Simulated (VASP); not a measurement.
# ZrNbP (Pnma) in VASP: single point with r2SCAN

Aim: the single point of ZrNbP with r2SCAN.

Program: VASP 6.6.1. These are calculated values, not measurements. Logs are shortened: lines on timing, memory, paths and dates and some standing lists are left out, and cuts for length are marked.

## 1. The cell of the first run

It takes space group Pnma (No. 62, orthorhombic). Conventional cell: a = 6.949 Å, b = 3.596 Å, c = 8.380 Å, α = 90.00°, β = 90.00°, γ = 90.00°. Within 3.8 Å of Zr (site symmetry m) lie 5 P at 2.74 to 3.04 Å and 6 Nb at 3.04 to 3.36 Å and 6 Zr at 3.39 to 3.73 Å. Within 3.4 Å of Nb (site symmetry m) lie 4 P at 2.56 to 2.71 Å and 2 Nb at 2.81 Å and 6 Zr at 3.04 to 3.36 Å. P (site symmetry m) has 4 Nb at 2.56 to 2.71 Å and 5 Zr at 2.74 to 3.04 Å within 3.4 Å.

## 2. Single point, r2SCAN

POSCAR reads:

```
ZrNbP
1.0
    6.9485495700      0.0000000000      0.0000000000
    0.0000000000      3.5955224400      0.0000000000
    0.0000000000      0.0000000000      8.3796233400
Zr Nb P
4 4 4
Direct
    0.0354875172      0.2500000000      0.3313555539
    0.4645124828      0.7500000000      0.8313555539
    0.5354875172      0.2500000000      0.1686444461
    0.9645124828      0.7500000000      0.6686444461
    0.1380967242      0.2500000000      0.9409693634
    0.3619032758      0.7500000000      0.4409693634
    0.6380967242      0.2500000000      0.5590306366
    0.8619032758      0.7500000000      0.0590306366
    0.2609018045      0.2500000000      0.6424696137
    0.2390981955      0.7500000000      0.1424696137
    0.7609018045      0.2500000000      0.8575303863
    0.7390981955      0.7500000000      0.3575303863
```

INCAR.step1 reads:

```
SYSTEM = ZrNbP
ALGO = Normal
EDIFF = 1E-4
ENCUT = 520
GGA = PE
ISMEAR = -1
KPAR = 4
LASPH = .TRUE.
LCHARG = .FALSE.
LREAL = .FALSE.
LWAVE = .TRUE.
NBANDS = 72
NELM = 80
PREC = Accurate
SIGMA = 0.1
```

INCAR.step2 reads:

```
SYSTEM = ZrNbP
ALGO = Normal
EDIFF = 1E-6
ENCUT = 520
ISIF = 2
ISMEAR = -1
ISTART = 1
KPAR = 4
LASPH = .TRUE.
LCHARG = .FALSE.
LMIXTAU = .TRUE.
LREAL = .FALSE.
LWAVE = .FALSE.
METAGGA = R2SCAN
NBANDS = 72
NELM = 80
PREC = Accurate
SIGMA = 0.1
```

KPOINTS reads:

```
k-points
0
G
  5 9 4
  0 0 0
```

Potentials or basis: VASP PAW PBE potentials, release 64 (Zr_sv, Nb_sv, P).

Run with:

```sh
> cat potpaw_PBE.64/Zr_sv/POTCAR potpaw_PBE.64/Nb_sv/POTCAR potpaw_PBE.64/P/POTCAR > POTCAR
> cp INCAR.step1 INCAR
> mpirun -np 4 vasp_std > vasp.out
> cp INCAR.step2 INCAR
> mpirun -np 4 vasp_std > vasp.out
```

OUTCAR:

```text
SYSTEM = ZrNbP
   EDIFF = 1E-6
   ENCUT = 520
   ISIF = 2
   ISMEAR = -1
   ISTART = 1
   LASPH = .TRUE.
   LREAL = .FALSE.
   METAGGA = R2SCAN
   NELM = 80
   PREC = Accurate

 ion  position               nearest neighbor table
   1  0.035  0.250  0.331-  12 2.74  12 2.74  10 2.78  10 2.78   6 3.04   6 3.04   9 3.04   8 3.15
                             8 3.15   5 3.35   7 3.36   4 3.39   4 3.39   3 3.73   3 3.73
   2  0.465  0.750  0.831-  11 2.74  11 2.74   9 2.78   9 2.78   5 3.04   5 3.04  10 3.04   7 3.15
                             7 3.15   6 3.35   8 3.36   3 3.39   3 3.39   4 3.73   4 3.73
   3  0.535  0.250  0.169-  10 2.74  10 2.74  12 2.78  12 2.78   8 3.04   8 3.04  11 3.04   6 3.15
                             6 3.15   7 3.35   5 3.36   2 3.39   2 3.39   1 3.73   1 3.73
   4  0.965  0.750  0.669-   9 2.74   9 2.74  11 2.78  11 2.78   7 3.04   7 3.04  12 3.04   5 3.15
                             5 3.15   8 3.35   6 3.36   1 3.39   1 3.39   2 3.73   2 3.73
   5  0.138  0.250  0.941-  10 2.56  10 2.56   9 2.64  11 2.71   8 2.81   8 2.81   2 3.04   2 3.04
                             4 3.15   4 3.15   1 3.35   3 3.36
   6  0.362  0.750  0.441-   9 2.56   9 2.56  10 2.64  12 2.71   7 2.81   7 2.81   1 3.04   1 3.04
                             3 3.15   3 3.15   2 3.35   4 3.36
   7  0.638  0.250  0.559-  12 2.56  12 2.56  11 2.64   9 2.71   6 2.81   6 2.81   4 3.04   4 3.04
                             2 3.15   2 3.15   3 3.35   1 3.36
   8  0.862  0.750  0.059-  11 2.56  11 2.56  12 2.64  10 2.71   5 2.81   5 2.81   3 3.04   3 3.04
                             1 3.15   1 3.15   4 3.35   2 3.36
   9  0.261  0.250  0.642-   6 2.56   6 2.56   5 2.64   7 2.71   4 2.74   4 2.74   2 2.78   2 2.78
                             1 3.04
  10  0.239  0.750  0.142-   5 2.56   5 2.56   6 2.64   8 2.71   3 2.74   3 2.74   1 2.78   1 2.78
                             2 3.04
  11  0.761  0.250  0.858-   8 2.56   8 2.56   7 2.64   5 2.71   2 2.74   2 2.74   4 2.78   4 2.78
                             3 3.04
  12  0.739  0.750  0.358-   7 2.56   7 2.56   8 2.64   6 2.71   1 2.74   1 2.74   3 2.78   3 2.78
                             4 3.04

  LATTYP: Found a simple orthorhombic cell.
 ALAT       =     3.5955224400
 B/A-ratio  =     1.9325563074
 C/A-ratio  =     2.3305718376

  Lattice vectors:

 A1 = (   0.0000000000,  -3.5955224400,   0.0000000000)
 A2 = (   6.9485495700,   0.0000000000,   0.0000000000)
 A3 = (   0.0000000000,   0.0000000000,   8.3796233400)

Analysis of symmetry for initial positions (statically):
=====================================================================
 Subroutine PRICEL returns:
 Original cell was already a primitive cell.

 Routine SETGRP: Setting up the symmetry group for a
 simple orthorhombic supercell.

 Subroutine GETGRP returns: Found  8 space group operations
 (whereof  2 operations were pure point group operations)
 out of a pool of  8 trial point group operations.

The static configuration has the point symmetry S_2 .
 The point group associated with its full space group is D_2h.

Analysis of symmetry for dynamics (positions and initial velocities):
=====================================================================
 Subroutine PRICEL returns:
 Original cell was already a primitive cell.

 Routine SETGRP: Setting up the symmetry group for a
 simple orthorhombic supercell.

 Subroutine GETGRP returns: Found  8 space group operations
 (whereof  2 operations were pure point group operations)
 out of a pool of  8 trial point group operations.

The dynamic configuration has the point symmetry S_2 .
 The point group associated with its full space group is D_2h.

 Subroutine INISYM returns: Found  8 space group operations
 (whereof  2 operations are pure point group operations),
 and found     1 'primitive' translations

----------------------------------------------------------------------------------------

                                     Primitive cell

  volume of cell :     209.3537

  direct lattice vectors                    reciprocal lattice vectors
     6.948549570  0.000000000  0.000000000     0.143914926  0.000000000  0.000000000
     0.000000000  3.595522440  0.000000000     0.000000000  0.278123699  0.000000000
     0.000000000  0.000000000  8.379623340     0.000000000  0.000000000  0.119337106

  length of vectors
     6.948549570  3.595522440  8.379623340     0.143914926  0.278123699  0.119337106

  position of ions in fractional coordinates (direct lattice)
     0.035487517  0.250000000  0.331355554
[... 40 lines left out ...]
     0.000000000  0.000000000  0.029834277     0.000000000  0.000000000  0.250000000

  Length of vectors
     0.028782985  0.030902633  0.029834277

  Shift w.r.t. Gamma in fractional coordinates (k-lattice)
     0.000000000  0.000000000  0.000000000

 Subroutine IBZKPT returns following result:
 ===========================================

 Found     45 irreducible k-points:

 Following reciprocal coordinates:
            Coordinates               Weight
  0.000000  0.000000  0.000000      1.000000
  0.200000  0.000000  0.000000      2.000000
  0.400000  0.000000  0.000000      2.000000
  0.000000  0.111111  0.000000      2.000000
  0.200000  0.111111  0.000000      4.000000
  0.400000  0.111111  0.000000      4.000000
[... 16 lines left out ...]
  0.200000  0.222222  0.250000      8.000000
  0.400000  0.222222  0.250000      8.000000
 [... further k-points ...]
   k-points           NKPTS =     45   k-points in BZ     NKDIM =     45   number of bands    NBANDS=     72
   number of dos      NEDOS =    301   number of ions     NIONS =     12
   total plane-waves  NPLWV =  96768
   dimension x,y,z NGX =    54 NGY =   28 NGZ =   64
   dimension x,y,z NGXF=   108 NGYF=   56 NGZF=  128
   ions per type =               4   4   4
   NGX,Y,Z   is equivalent  to a cutoff of  12.92, 12.95, 12.70 a.u.
   NGXF,Y,Z  is equivalent  to a cutoff of  25.84, 25.89, 25.39 a.u.
 SYSTEM =  ZrNbP
   PREC   = accura    normal or accurate (medium, high low for compatibility)
   ISTART =      1    job   : 0-new  1-cont  2-samecut
   ICHARG =      0    charge: 1-file 2-atom 10-const
   ISPIN  =      1    spin polarized calculation?
   LNONCOLLINEAR =      F non collinear calculations
   LSORBIT =      F    spin-orbit coupling
   LASPH  =      T    aspherical Exc in radial PAW
   ENCUT  =  520.0 eV  38.22 Ry    6.18 a.u.  12.92  6.69 15.58*2*pi/ulx,y,z
   NELM   =     80;   NELMIN=  2; NELMDL=  0     # of ELM steps
   EDIFF  = 0.1E-05   stopping-criterion for ELM
   LREAL  =      F    real-space projection
   EDIFFG = 0.1E-04   stopping-criterion for IOM
   NSW    =      0    number of steps for IOM
   IBRION =     -1    ionic relax: 0-MD 1-quasi-New 2-CG
   NFREE  =      0    steps in history (QN), initial steepest desc. (CG)
   ISIF   =      2    stress and relaxation
   ISYM   =      2    0-nonsym 1-usesym 2-fastsym
   POTIM  = 0.5000    time-step for ionic-motion
   TEBEG  =    0.0;   TEEND  =   0.0 temperature during run
   PSTRESS=    0.0 pullay stress
   NELECT =     120.0000    total number of electrons
   NUPDOWN=      -1.0000    fix difference up-down
   EMIN   =  10.00;   EMAX   =-10.00  energy-range for DOS
   EFERMI =   0.00;   METHOD = LEGACY
   ISMEAR =    -1;   SIGMA  =   0.10  broadening in eV -4-tet -1-fermi 0-gaus
   EFERMI_NEDOS =   21; number of points for ismear=-14 and -15
   IALGO  =     38    algorithm
   IMIX   =      4    mixing-type and parameters
     AMIX     =   0.40;   BMIX     =  1.00
     AMIX_MAG =   1.60;   BMIX_MAG =  1.00
  volume/ion in A,a.u.               =      17.45       117.73
  Fermi-wavevector in a.u.,A,eV,Ry     =   1.359904  2.569847 25.161796  1.849340
  Thomas-Fermi vector in A             =   2.486612
   LORBIT       =      0    0 simple, 1 ext, 2 COOP (PROOUT), +10 PAW based schemes
   METAGGA = R2SCAN    functional components
   LHFCALC =     F    Hartree Fock is set to
   AEXX    =    0.0000 exact exchange contribution
   IVDW    =     0    specifies the selected vdW correction
   LEPSILON=     F    determine dielectric tensor
   LRPA    =     F    only Hartree local field effects (RPA)
 non-spin polarized calculation
  energy-cutoff  :      520.00
  volume of cell :      209.35
 maximum number of plane-waves:      5658
 NGX is ok and might be reduce to    54
   NGX = 25   NGY = 13   NGZ = 31

 number of electron     119.9999992 magnetization

 Free energy of the ion-electron system (eV)
  ---------------------------------------------------
  ext. energy  EPLUGINS =         0.00000000
  ---------------------------------------------------
  free energy    TOTEN  =      -240.71813103 eV

  energy without entropy =     -240.54020991  energy(sigma->0) =     -240.62917047

 E-fermi :  11.0829     XC(G=0): -12.8361

 val. band max:       11.0802195325   @ k =   0.4000   0.1111   0.5000
 cond. band min:      11.0897352783   @ k =   0.4000   0.0000   0.2500
 fundamental gap:      0.0095157458
 Fermi energy:        11.0829265447

 k-point     1 :       0.0000    0.0000    0.0000
  band No.  band energies     occupation
      1     -45.6573      2.00000
      2     -45.6563      2.00000
      3     -45.5150      2.00000
      4     -45.5149      2.00000
      5     -39.6443      2.00000
      6     -39.6372      2.00000
[... 1789 lines left out ...]
     71      13.6430      0.00000
     72      13.7204      0.00000

 [... further k-points ...]

------------------------ aborting loop because EDIFF is reached ----------------------------------------

  FORCE on cell =-STRESS in cart. coord.  units (eV):
  Direction    XX          YY          ZZ          XY          YZ          ZX
  --------------------------------------------------------------------------------------
  -------------------------------------------------------------------------------------
  Total       -4.8446803     -4.7168601     -4.7467582     -0.0000000      0.0000000      0.0000000
  in kB      -37.0761851    -36.0979813    -36.3267903     -0.0000000      0.0000000      0.0000000
  external PRESSURE =     -36.5003189 kB  Pullay stress =       0.0000000 kB

 VOLUME and BASIS-vectors are now :
 -----------------------------------------------------------------------------
  energy-cutoff  :      520.00
  volume of cell :      209.35
      direct lattice vectors                 reciprocal lattice vectors
     6.948549570  0.000000000  0.000000000     0.143914926  0.000000000  0.000000000
     0.000000000  3.595522440  0.000000000     0.000000000  0.278123699  0.000000000
     0.000000000  0.000000000  8.379623340     0.000000000  0.000000000  0.119337106

 POSITION                                       TOTAL-FORCE (eV/Angst)
 -----------------------------------------------------------------------------------
      0.24659      0.89888      2.77663         0.001153      0.000000     -0.010144
      3.22769      2.69664      6.96645        -0.001153      0.000000     -0.010144
      3.72086      0.89888      1.41318         0.001153     -0.000000      0.010144
      6.70196      2.69664      5.60299        -0.001153      0.000000      0.010144
      0.95957      0.89888      7.88497         0.002658      0.000000      0.003298
      2.51470      2.69664      3.69516        -0.002658      0.000000      0.003298
      4.43385      0.89888      4.68447         0.002658     -0.000000     -0.003298
      5.98898      2.69664      0.49465        -0.002658      0.000000     -0.003298
      1.81289      0.89888      5.38365         0.018542      0.000000     -0.004409
      1.66139      2.69664      1.19384        -0.018542     -0.000000     -0.004409
      5.28716      0.89888      7.18578         0.018542     -0.000000      0.004409
      5.13566      2.69664      2.99597        -0.018542     -0.000000      0.004409
 -----------------------------------------------------------------------------------
    total drift:                               -0.000000     -0.000000      0.000000

  FREE ENERGIE OF THE ION-ELECTRON SYSTEM (eV)
  ---------------------------------------------------
  free  energy   TOTEN  =      -240.7181310346 eV

  energy  without entropy=     -240.5402099110  energy(sigma->0) =     -240.62917047
```

Run time: 17 min. Hardware: 4 MPI ranks of Oxide Virtual Turin-like, shared host; peak memory 0.68 GiB.

What came out:

| Item | Value |
| --- | --- |
| Free energy | -240.7181 eV |
| Pressure | -3.7 GPa |
| Largest force | 0.019 eV/Å |
| Band gap on the k mesh | zero (bands 60 and 61 overlap by 0.36 eV) |

Forces in eV/Å, atoms in the order of the input:
```
Zr   0.001  0.000 -0.010
Zr  -0.001  0.000 -0.010
Zr   0.001  0.000  0.010
Zr  -0.001  0.000  0.010
Nb   0.003  0.000  0.003
Nb  -0.003  0.000  0.003
Nb   0.003  0.000 -0.003
Nb  -0.003  0.000 -0.003
P    0.019  0.000 -0.004
P   -0.019  0.000 -0.004
P    0.019  0.000  0.004
P   -0.019  0.000  0.004
```

Stress tensor (GPa, compression positive):
```
-3.71  0.00  0.00
 0.00 -3.61  0.00
 0.00  0.00 -3.63
```

Caveat: the cell stands under tension; the PAW data sets were made with another functional, which shifts forces and pressure a little.
